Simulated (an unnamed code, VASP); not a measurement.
# Al31O46 (amorphous Al2O3) in two plane-wave programs

Wanted: the spread between two codes on one cell, functional and k mesh. Of the first pair: The structure shown is the start of the unnamed-code relaxation below; VASP solves that cell, so the two are compared at the walk's first step.

Method: plane waves, with VASP 6.6.1 beside it; PBE, in the unnamed code.

## 1. Set-up

The cell holds 154 atoms: 62 Al and 92 O. Cell: a = 12.259 Å, b = 12.259 Å, c = 12.259 Å, α = 90.0°, β = 90.0°, γ = 90.0°. It derives from Al2O3 (amorphous Al2O3). As first built, before any earlier steps moved the atoms or strained the cell (in the runner's words): 155 atoms (62 Al, 93 O) placed at random at 2.85 g/cm^3, melted at 5000 K for 10 ps at fixed volume with the Morse and Coulomb pair potential with partial charges (Pedone, Malavasi, Menziani, Cormack and Segre, J. Phys. Chem. B 110, 11780 (2006)). Quenched from 5000 K to 300 K at 20 K/ps and fixed volume, held 5 ps, then minimised at fixed cell. Nearest the centre at fractional (0.189, 0.858, 0.345): Al52 at 1.79 Å, Al58 at 1.81 Å, Al57 at 2.00 Å, O66 at 2.52 Å, O112 at 2.79 Å, O98 at 2.82 Å, O118 at 2.85 Å, O88 at 2.89 Å.

## 2. The unnamed code: relaxation, PBE

The unnamed code runs on its default PAW (the set named soft_2) files.

The two programs are compared at the cell with which this relaxation starts, whose forces are those of its first step.

Input file input.yaml:

```yaml
crystal:
  lattice:
    - [12.2588, 0.0, 0.0]
    - [0.0, 12.2588, 0.0]
    - [0.0, 0.0, 12.2588]
  atoms:
    - { symbol: Al, position: [0.92874, 0.99827, 0.36978] }
    - { symbol: Al, position: [0.40254, 0.78038, 0.89873] }
    - { symbol: Al, position: [0.02193, 0.52934, 0.2425] }
[... 1 atom line left out ...]
    - { symbol: Al, position: [0.23769, 0.62853, 0.01955] }
[... 2 atom lines left out ...]
    - { symbol: Al, position: [0.88429, 0.82727, 0.57786] }
[... 6 atom lines left out ...]
    - { symbol: Al, position: [0.36644, 0.55913, 0.37843] }
    - { symbol: Al, position: [0.14004, 0.09801, 0.22161] }
[... 3 atom lines left out ...]
    - { symbol: Al, position: [0.29996, 0.99379, 0.56938] }
[... 4 atom lines left out ...]
    - { symbol: Al, position: [0.4093, 0.75048, 0.19892] }
[... 1 atom line left out ...]
    - { symbol: Al, position: [0.13354, 0.84966, 0.70202] }
    - { symbol: Al, position: [0.52836, 0.97862, 0.20156] }
[... 4 atom lines left out ...]
    - { symbol: Al, position: [0.40774, 0.1962, 0.25517] }
[... 10 atom lines left out ...]
    - { symbol: Al, position: [0.11044, 0.57995, 0.44277] }
[... 5 atom lines left out ...]
    - { symbol: Al, position: [0.25082, 0.20596, 0.4235] }
[... 1 atom line left out ...]
    - { symbol: Al, position: [0.11377, 0.83899, 0.46934], spin: 0.6 }
[... 3 atom lines left out ...]
    - { symbol: Al, position: [0.32565, 0.96211, 0.07534] }
    - { symbol: Al, position: [0.31401, 0.96094, 0.32966], spin: 0.6 }
    - { symbol: Al, position: [0.21596, 0.73305, 0.27116], spin: 0.6 }
    - { symbol: Al, position: [0.05924, 0.64967, 0.64046] }
    - { symbol: Al, position: [0.5304, 0.97392, 0.47731] }
[... 5 atom lines left out ...]
    - { symbol: O, position: [0.33377, 0.8829, 0.2012] }
[... 7 atom lines left out ...]
    - { symbol: O, position: [0.53654, 0.83124, 0.19067] }
    - { symbol: O, position: [0.60669, 0.9026, 0.38014] }
[... 3 atom lines left out ...]
    - { symbol: O, position: [0.82286, 0.92863, 0.28716] }
    - { symbol: O, position: [0.89075, 0.10685, 0.46893] }
[... 2 atom lines left out ...]
    - { symbol: O, position: [0.04929, 0.46398, 0.37777] }
    - { symbol: O, position: [0.27776, 0.13477, 0.54646] }
    - { symbol: O, position: [0.42894, 0.04973, 0.28115] }
[... 2 atom lines left out ...]
    - { symbol: O, position: [0.18334, 0.91054, 0.57501] }
[... 9 atom lines left out ...]
    - { symbol: O, position: [0.35152, 0.69548, 0.32789] }
[... 4 atom lines left out ...]
    - { symbol: O, position: [0.97553, 0.89129, 0.45899] }
[... 3 atom lines left out ...]
    - { symbol: O, position: [0.45817, 0.02177, 0.07617] }
[... 2 atom lines left out ...]
    - { symbol: O, position: [0.27681, 0.70102, 0.13772] }
[... 1 atom line left out ...]
    - { symbol: O, position: [0.22638, 0.08217, 0.33693] }
[... 5 atom lines left out ...]
    - { symbol: O, position: [0.13667, 0.70385, 0.51154] }
[... 5 atom lines left out ...]
    - { symbol: O, position: [0.25315, 0.51989, 0.45924] }
[... 3 atom lines left out ...]
    - { symbol: O, position: [0.00582, 0.79796, 0.6523] }
    - { symbol: O, position: [0.01128, 0.05755, 0.26836] }
[... 4 atom lines left out ...]
    - { symbol: O, position: [0.08272, 0.20184, 0.13073] }
    - { symbol: O, position: [0.17326, 0.71487, 0.73224] }
[... 5 atom lines left out ...]
    - { symbol: O, position: [0.11043, 0.63802, 0.29823] }
    - { symbol: O, position: [0.97188, 0.5886, 0.52309] }
[... 1 atom line left out ...]
    - { symbol: O, position: [0.3816, 0.94147, 0.46123] }
[... 1 atom line left out ...]
    - { symbol: O, position: [0.3202, 0.89196, 0.94768] }
[... 1 atom line left out ...]
    - { symbol: O, position: [0.10586, 0.65527, 0.98993] }
    - { symbol: O, position: [0.21112, 0.04611, 0.10455] }
[... 4 atom lines left out ...]
    - { symbol: O, position: [0.66072, 0.07579, 0.75014] }
magnetization:
  spin_polarized: true
kpoints:
  mp_grid: { grid: [1, 1, 1] }
hamiltonian:
  xc: pbe
scf:
  occupations: { method: fermi_dirac, width: 0.025 }
  lower_state_search: "off"
output:
  forces: true
  eigenvalues: true
relax:
  f_tol: 0.05
  max_steps: 90
```

The run is started by

```console
$ dft run input.yaml --threads 4 --pin off --max-ram 8192MiB --backend cpu --events-out ev --progress --plain --runs-dir out
```

Numbers of over 12 decimals in the logs are rounded to 6 here.

What it wrote:

```text
Engine: dft, aarch64-unknown-linux-gnu
Pseudopotentials: kind: paw
Pseudopotential: Al, paw, valence charge 3, recommended cutoff 420 eV (normal), Al.paw
Pseudopotential: O, paw, valence charge 6, recommended cutoff 420 eV (normal), O.paw
Functional definition: PBE
  parameter kappa = 0.804
  parameter beta = 0.066725
  exchange = pbe_x(kappa = kappa, mu = beta*pi^2/3)
  correlation = pbe_c(beta = beta)
Crystal: 154 atoms, lattice volume = 1842.230 Å³
Basis set: ecut = 420 eV, 36041 PW (Γ), exchange–correlation on 180×180×180 points (8 copies of the dense FFT grid, shifted against one another)
Bands: 524, of which v1, the nominal top of the filled ones, is band 369 counted from 1 (368 counted from 0)
Symmetry: 1 space group operations
Space group: P1 (ITA 1), of the structure as read, at distance tolerance 1.2e-4 Å
Magnetic group: BNS 1.1 (UNI 1), of the structure as read, at distance tolerance 1.2e-4 Å
k-points: 1
Non-local potential: Al, projectors of the file, l = 0: 2, l = 1: 2, l = 2: 1
Non-local potential: O, projectors of the file, l = 0: 2, l = 1: 2, l = 2: 1
PAW form: soft (Blöchl's): semilocal exchange-correlation on the pseudo side does not see the compensation charge
PAW one-centre angular grid: Al, 110 points (default); XC on 64 Gauss nodes
PAW one-centre angular grid: O, 110 points (default); XC on 64 Gauss nodes
Initial density: superposition of atomic densities (chi_scale 0.1, normalization cell, long waves kept (reshape's long-wave potential 0.23 eV rms))
Starting moments: Σ|m| = 1.8 μB on 3 of 154 sites
Initial wavefunctions: pseudopotential atomic-orbital guess
Functional: x = pbe(κ = 0.804, μ = 0.219515), c = pbe(β = 0.066725)
SCF iter   1: F=—  HF=-85818.107614 eV  |F-HF|=—  |Δ(HF+E_count)|=         —  Δρ=6.06e-2 (↑6.03e-2 ↓6.06e-2)  dr2=2.87e2  dr2_m=7.31e-2  M=0.000 μB ∫|m|=0.275 μB  β_m=0.30  ethr=3.10e-3  ⟨swp⟩=6.0  Hψ=4274  notcnv=0  defer=172
preconditioner: auto → Resta (q_TF=auto, 2.342 Å⁻¹)  ε∞=3.0  [insulator: Δε(μ)=2.565 eV  Ē_g=16.596 eV  σ=0.025 eV  W_gap=1.00  n_scr=388 (ndim 8)  ℏωp=23.5 eV  f_vac=0.033  D(μ)=0.00/eV (n_scr^D=0)  ε∞_Penn≈3.0]
spin=Collinear: Resta preconditioning applied to the charge; magnetization (m = ρ↑ − ρ↓) channel mixes plain (no charge-response kernel on spin).
SCF iter   2: F=—  HF=-85751.933424 eV  |F-HF|=—  |Δ(HF+E_count)|=    6.62e1  Δρ=2.64e-2 (↑2.63e-2 ↓2.64e-2)  dr2=6.13e1  dr2_m=3.61e-2  M=0.000 μB ∫|m|=0.243 μB  β_m=0.30  ethr=3.10e-3  ⟨swp⟩=2.0  Hψ=1957  notcnv=0  defer=297
SCF iter   3: F=—  HF=-85738.207725 eV  |F-HF|=—  |Δ(HF+E_count)|=    1.37e1  Δρ=1.57e-2 (↑1.57e-2 ↓1.57e-2)  dr2=9.96e0  dr2_m=1.77e-2  M=0.000 μB ∫|m|=0.204 μB  β_m=0.30  ethr=3.10e-3  ⟨swp⟩=2.0  Hψ=1797  notcnv=0  defer=301
SCF iter   4: F=—  HF=-85737.274112 eV  |F-HF|=—  |Δ(HF+E_count)|=   9.34e-1  Δρ=2.29e-3 (↑2.27e-3 ↓2.29e-3)  dr2=3.59e-1  dr2_m=8.40e-3  M=0.000 μB ∫|m|=0.155 μB  β_m=0.30  ethr=1.35e-3  ⟨swp⟩=4.0  Hψ=1350  notcnv=0  defer=301
SCF iter   5: F=—  HF=-85737.405172 eV  |F-HF|=—  |Δ(HF+E_count)|=   1.31e-1  Δρ=1.52e-3 (↑1.52e-3 ↓1.51e-3)  dr2=1.10e-1  dr2_m=4.43e-3  M=0.000 μB ∫|m|=0.119 μB  β_m=0.30  ethr=4.86e-5  ⟨swp⟩=4.0  Hψ=1892  notcnv=0  defer=300
SCF iter   6: F=—  HF=-85737.491295 eV  |F-HF|=—  |Δ(HF+E_count)|=   8.61e-2  Δρ=8.30e-4 (↑8.30e-4 ↓8.26e-4)  dr2=3.31e-2  dr2_m=2.40e-3  M=0.000 μB ∫|m|=0.097 μB  β_m=0.30  ethr=1.49e-5  ⟨swp⟩=2.5  Hψ=1321  notcnv=0  defer=300
Mixer restart at iter 6: flushing history
spin-set hold released at iteration 6 (site moments contracting): the magnetisation degrees of freedom join the quasi-Newton model from the next iteration; the mixer history was flushed
SCF iter   7: F=—  HF=-85737.512138 eV  |F-HF|=—  |Δ(HF+E_count)|=   2.08e-2  Δρ=6.11e-4 (↑6.10e-4 ↓6.11e-4)  dr2=2.08e-2  dr2_m=1.33e-3  M=0.000 μB ∫|m|=0.073 μB  β_m=0.65  ethr=4.48e-6  ⟨swp⟩=1.5  Hψ=898  notcnv=0  defer=300
SCF iter   8: F=—  HF=-85737.545800 eV  |F-HF|=—  |Δ(HF+E_count)|=   3.37e-2  Δρ=1.81e-4 (↑1.81e-4 ↓1.70e-4)  dr2=2.71e-3  dr2_m=4.18e-5  M=0.000 μB ∫|m|=0.012 μB  β_m=0.63  ethr=2.82e-6  ⟨swp⟩=2.0  Hψ=1312  notcnv=0  defer=300
SCF iter   9: F=—  HF=-85737.547064 eV  |F-HF|=—  |Δ(HF+E_count)|=   1.26e-3  Δρ=7.01e-5 (↑6.81e-5 ↓7.01e-5)  dr2=4.00e-4  dr2_m=2.00e-5  M=0.000 μB ∫|m|=0.004 μB  β_m=0.78  ethr=3.67e-7  ⟨swp⟩=2.0  Hψ=1484  notcnv=0  defer=300
SCF iter  10: F=—  HF=-85737.547303 eV  |F-HF|=—  |Δ(HF+E_count)|=   2.40e-4  Δρ=3.93e-5 (↑3.93e-5 ↓3.80e-5)  dr2=8.26e-5  dr2_m=6.37e-7  M=0.000 μB ∫|m|=0.002 μB  β_m=0.67  ethr=5.41e-8  ⟨swp⟩=2.0  Hψ=1334  notcnv=0  defer=300
iter 11 did not close the SCF: its close was put off for a magnetic moment that had not settled (scf_convergence_deferred on its scf_iter line)
[...]
- { symbol: Al, position: [0.844206, 0.231254, 0.402021] }
    - { symbol: Al, position: [0.550114, 0.233957, 0.422123] }
    - { symbol: Al, position: [0.252741, 0.208855, 0.423232] }
    - { symbol: Al, position: [0.128029, 0.092384, 0.798371] }
    - { symbol: Al, position: [0.117982, 0.833389, 0.455245] }
    - { symbol: Al, position: [0.167418, 0.156414, 0.00447482] }
    - { symbol: Al, position: [0.051867, 0.354412, 0.041327] }
    - { symbol: Al, position: [0.274066, 0.476401, 0.598860] }
    - { symbol: Al, position: [0.323047, 0.959653, 0.076342] }
    - { symbol: Al, position: [0.332449, 0.980028, 0.328304] }
    - { symbol: Al, position: [0.205114, 0.739263, 0.277738] }
    - { symbol: Al, position: [0.058745, 0.648597, 0.640952] }
    - { symbol: Al, position: [0.536584, 0.973774, 0.479768] }
    - { symbol: Al, position: [0.489104, 0.587313, 0.620204] }
    - { symbol: Al, position: [0.721183, 0.673006, 0.560146] }
    - { symbol: O, position: [0.550381, 0.936582, 0.622856] }
    - { symbol: O, position: [0.353499, 0.581943, 0.667036] }
    - { symbol: O, position: [0.727887, 0.542780, 0.494769] }
    - { symbol: O, position: [0.326396, 0.889685, 0.211870] }
    - { symbol: O, position: [0.874037, 0.358112, 0.501419] }
    - { symbol: O, position: [0.481240, 0.552864, 0.473223] }
    - { symbol: O, position: [0.563274, 0.350370, 0.511831] }
    - { symbol: O, position: [0.703927, 0.246100, 0.384493] }
    - { symbol: O, position: [0.196944, 0.214025, 0.730070] }
    - { symbol: O, position: [0.017625, 0.449694, 0.932965] }
    - { symbol: O, position: [0.554389, 0.111476, 0.492847] }
    - { symbol: O, position: [0.529386, 0.835339, 0.192408] }
    - { symbol: O, position: [0.609405, 0.901853, 0.382050] }
    - { symbol: O, position: [0.861081, 0.996116, 0.843292] }
    - { symbol: O, position: [0.621608, 0.473738, 0.301938] }
    - { symbol: O, position: [0.188595, 0.297900, 0.322151] }
    - { symbol: O, position: [0.823334, 0.927665, 0.287228] }
    - { symbol: O, position: [0.892238, 0.104721, 0.468461] }
    - { symbol: O, position: [0.117185, 0.262359, 0.505521] }
    - { symbol: O, position: [0.345790, 0.476840, 0.260024] }
    - { symbol: O, position: [0.041494, 0.461929, 0.380827] }
    - { symbol: O, position: [0.279684, 0.134657, 0.544673] }
    - { symbol: O, position: [0.439362, 0.061312, 0.275612] }
    - { symbol: O, position: [0.044271, 0.125655, 0.915737] }
[...]
- { symbol: O, position: [0.321676, 0.661723, 0.908286] }
    - { symbol: O, position: [0.105325, 0.656241, 0.991218] }
    - { symbol: O, position: [0.210448, 0.045540, 0.102407] }
    - { symbol: O, position: [0.435631, 0.787199, 0.765091] }
    - { symbol: O, position: [0.416423, 0.361597, 0.897025] }
    - { symbol: O, position: [0.883227, 0.073092, 0.077222] }
    - { symbol: O, position: [0.828724, 0.953523, 0.632245] }
    - { symbol: O, position: [0.660195, 0.074521, 0.750432] }
```

Wall time 11 min (4 threads of Arm Neoverse V2, shared host); peak memory 4.7 GiB.

## 3. VASP: single point, PBE, start cell, pair 1

The same cell, functional, mesh and smearing now go to VASP, with its own data sets.

Lines of VASP's logs that name or quote its potential files are left out.

Input file INCAR:

```
SYSTEM = Al31O46
PREC = Accurate
ENCUT = 520
EDIFF = 1E-06
NELM = 200
ISMEAR = -1
SIGMA = 0.025
LREAL = Auto
ALGO = Normal
GGA = PE
NBANDS = 476
ISPIN = 2
MAGMOM = -0 0 0 0 -0 0 -0 -0 -0 0 0 -0 0 -0 0 0 0 0 0 0 0 0 0 -0 -0 -0 0 -0 0 0 -0 -0 -0 0 -0 -0 0 0 -0 0 -0 -0 -0 0 0 -0 0 -0 -0 0 -0 -0 -0 0 0 -0 -0 0 0 -0 0 0 -0 0 0 0 -0 -0 -0 -0 -0 -0 -0 0 0 0 0 0 -0 -0 0 -0 0 -0 0 -0 -0 -0 0 -0 0 -0 0 0 0 -0 -0 0 -0 0 -0 0 0 -0 0 -0 0 -0 0 0 -0 -0 0 0 -0 -0 -0 -0 0 -0 0 -0 0 0 -0 0 -0 -0 -0 0 -0 -0 -0 0 -0 0 -0 -0 0 -0 -0 0 -0 -0 -0 0 -0 -0 -0 0 -0 -0 0 -0
LORBIT = 11
LWAVE = .FALSE.
LCHARG = .FALSE.
ISIF = 2
LASPH = .TRUE.
GGA_COMPAT = .FALSE.
```

Input file POSCAR:

```
Al31O46
1.0
   12.2588000000      0.0000000000      0.0000000000
    0.0000000000     12.2588000000      0.0000000000
    0.0000000000      0.0000000000     12.2588000000
Al O
62 92
Direct
    0.9287369074      0.9982706301      0.3697833393
    0.4025434790      0.7803781773      0.8987339707
    0.0219271054      0.5293421868      0.2425033445
[... 1 atom line left out ...]
    0.2376904754      0.6285280778      0.0195533005
[... 2 atom lines left out ...]
    0.8842872059      0.8272669429      0.5778624335
[... 6 atom lines left out ...]
    0.3664388031      0.5591330310      0.3784301889
    0.1400381767      0.0980112246      0.2216122296
[... 3 atom lines left out ...]
    0.2999641074      0.9937922146      0.5693787320
[... 4 atom lines left out ...]
    0.4092978106      0.7504812869      0.1989183281
[... 1 atom line left out ...]
    0.1335367246      0.8496590205      0.7020181421
    0.5283632982      0.9786194407      0.2015613274
[... 4 atom lines left out ...]
    0.4077397461      0.1962019121      0.2551717950
[... 10 atom lines left out ...]
    0.1104431103      0.5799507293      0.4427676445
[... 5 atom lines left out ...]
    0.2508238979      0.2059581688      0.4234998532
[... 1 atom line left out ...]
    0.1137713316      0.8389891343      0.4693363135
[... 3 atom lines left out ...]
    0.3256517767      0.9621088524      0.0753417953
    0.3140111593      0.9609423435      0.3296570627
    0.2159591477      0.7330489118      0.2711603093
    0.0592390772      0.6496720723      0.6404623617
    0.5304026495      0.9739207753      0.4773060985
[... 5 atom lines left out ...]
    0.3337683949      0.8829004470      0.2012024015
[... 7 atom lines left out ...]
    0.5365370183      0.8312395993      0.1906711913
    0.6066907038      0.9026005808      0.3801432440
[... 3 atom lines left out ...]
    0.8228619441      0.9286308611      0.2871569811
    0.8907478709      0.1068538519      0.4689284432
[... 2 atom lines left out ...]
    0.0492870428      0.4639768982      0.3777694391
    0.2777596502      0.1347684928      0.5464564231
    0.4289408425      0.0497275427      0.2811531308
[... 2 atom lines left out ...]
    0.1833376839      0.9105377362      0.5750073417
[... 9 atom lines left out ...]
    0.3515189089      0.6954840604      0.3278869057
[... 4 atom lines left out ...]
    0.9755277841      0.8912862597      0.4589927236
[... 3 atom lines left out ...]
    0.4581688257      0.0217721147      0.0761738506
[... 2 atom lines left out ...]
    0.2768133912      0.7010229386      0.1377214736
[... 1 atom line left out ...]
    0.2263761543      0.0821695435      0.3369334682
[... 5 atom lines left out ...]
    0.1366691683      0.7038535583      0.5115427285
[... 5 atom lines left out ...]
    0.2531487584      0.5198877541      0.4592374458
[... 3 atom lines left out ...]
    0.0058162300      0.7979573857      0.6522987568
    0.0112816915      0.0575504943      0.2683623193
[... 4 atom lines left out ...]
    0.0827160897      0.2018386792      0.1307305772
    0.1732632884      0.7148660554      0.7322413287
[... 5 atom lines left out ...]
    0.1104267954      0.6380232975      0.2982265801
    0.9718814240      0.5885975789      0.5230936144
[... 1 atom line left out ...]
    0.3816034196      0.9414706170      0.4612278526
[... 1 atom line left out ...]
    0.3202026299      0.8919633243      0.9476784025
[... 1 atom line left out ...]
    0.1058586485      0.6552680523      0.9899337619
    0.2111218064      0.0461138121      0.1045534636
[... 4 atom lines left out ...]
    0.6607171991      0.0757904526      0.7501386759
```

Input file KPOINTS:

```
Automatic mesh
0
Gamma
1 1 1
0 0 0
```

Potentials, in the order of the species: Al and O (PBE family, release 64).

The run is started by

```console
$ export OMP_NUM_THREADS=3
$ mpirun -np 1 vasp_gam
```

What it wrote:

```text
[banner, memory and clock lines left out]
running    1 mpi-ranks, on    1 nodes
[...]
Offloading initialized ...    1 GPUs detected
[...]
LDA part: xc-table for (Slater+PW92), standard interpolation
 POSCAR, INCAR and KPOINTS ok, starting setup
[...]
entering main loop
       N       E                     dE             d eps       ncg     rms          rms(c)
DAV:   1     0.633801237468E+04    0.63380E+04   -0.42673E+05  1928   0.151E+03
DAV:   2    -0.698569125878E+03   -0.70366E+04   -0.67883E+04  2352   0.359E+02
DAV:   3    -0.128160964228E+04   -0.58304E+03   -0.57870E+03  2248   0.109E+02
DAV:   4    -0.129328793091E+04   -0.11678E+02   -0.11628E+02  2240   0.169E+01
[...]
DAV:  17    -0.112807543696E+04   -0.15074E-06   -0.10645E-04  2280   0.195E-02    0.163E-02
DAV:  18    -0.112807543435E+04    0.26081E-05   -0.14216E-05  2160   0.681E-03    0.107E-02
DAV:  19    -0.112807543390E+04    0.44688E-06   -0.95661E-06  2048   0.680E-03
   1 F= -.11280754E+04 E0= -.11280754E+04  d E =-.542683E-11  mag=    -0.0000
```

Hardware: 1 × NVIDIA H100 80GB HBM3 (shared with other runs) with 1 MPI rank × 3 threads of AMD EPYC 7R13 (Zen 3), shared host.

Parts of OUTCAR (step 3):

```text
 magnetization (x)
# of ion       s       p       d       tot
------------------------------------------
    1        0.000   0.000   0.000   0.000
    2       -0.000  -0.000   0.000  -0.000
    3        0.000   0.000   0.000   0.000
    4       -0.000  -0.000   0.000  -0.000
    5        0.000  -0.000   0.000   0.000
    6       -0.000  -0.000   0.000  -0.000
    7        0.000  -0.000   0.000  -0.000
    8        0.000  -0.000   0.000  -0.000
    9       -0.000  -0.000   0.000  -0.000
   10       -0.000  -0.000   0.000  -0.000
   11        0.000   0.000   0.000   0.000
   12        0.000   0.000   0.000   0.000
   13        0.000   0.000   0.000   0.000
[...]
--------------------------------------------------
tot          0.000  -0.000   0.000   0.000

[... 1 further part left out ...]
```

The run ends at a pressure of -0.89 GPa, with forces up to 1.1 eV/Å.

## 4. Side by side

Known differences besides the potentials themselves: the cutoff is 420 eV in the unnamed code and 520 eV in VASP (PREC = Accurate, projectors in real space). Total energies have different zeros and are not compared.

Forces on 10 of the 154 atoms, those with the largest forces and the largest differences (eV/Å; atoms numbered as in POSCAR):

| atom | unnamed code x, y, z | VASP x, y, z |
| --- | --- | --- |
| Al2 | 0.009, -0.014, 0.000 | -0.037, -0.023, 0.008 |
| Al12 | -0.001, 0.006, 0.020 | -0.040, 0.011, 0.017 |
| Al45 | 0.012, -0.004, 0.004 | 0.046, -0.023, -0.006 |
| Al52 | 0.413, -0.207, -1.020 | 0.414, -0.197, -1.023 |
| Al56 | -0.030, 0.101, -0.185 | -0.048, 0.100, -0.184 |
| Al57 | 0.648, 0.398, 0.074 | 0.645, 0.389, 0.080 |
| Al58 | -0.617, 0.495, 0.503 | -0.628, 0.515, 0.506 |
| O66 | -0.406, 0.027, 0.449 | -0.406, 0.032, 0.451 |
| O112 | -0.055, -0.309, -0.051 | -0.049, -0.302, -0.048 |
| O141 | -0.101, -0.394, -0.037 | -0.105, -0.406, -0.034 |

The forces differ by 9.7 meV/Å r.m.s., which is 10.5 % of the r.m.s. force of 0.092 eV/Å (both taken over all components). Moments aren't recorded for both runs of this pair, so they may hold unlike magnetic states.

## 5. The unnamed code: relaxation, PBE

This run makes the geometry at which the two programs are then compared.

The structure compared here is the end of the unnamed-code relaxation.

This is the run of step 2 again, met here at its other cell.

(Part 1 of 2 ends here.)

[Lines on the potential files, build, host, timing and source positions are cut from VASP's logs without a mark.]

[Logs are printed without paths, hosts, clocks, repeated set-up lines and the standing remarks that a program may print on its own settings, such as how far it seeks lower states.]

[Hosts, paths, dates, database ids (printed as entryN), source tags and the programs' standing remarks are cut or masked in the printed files.]

[VASP runs that did not converge can be left out without a line of their own.]
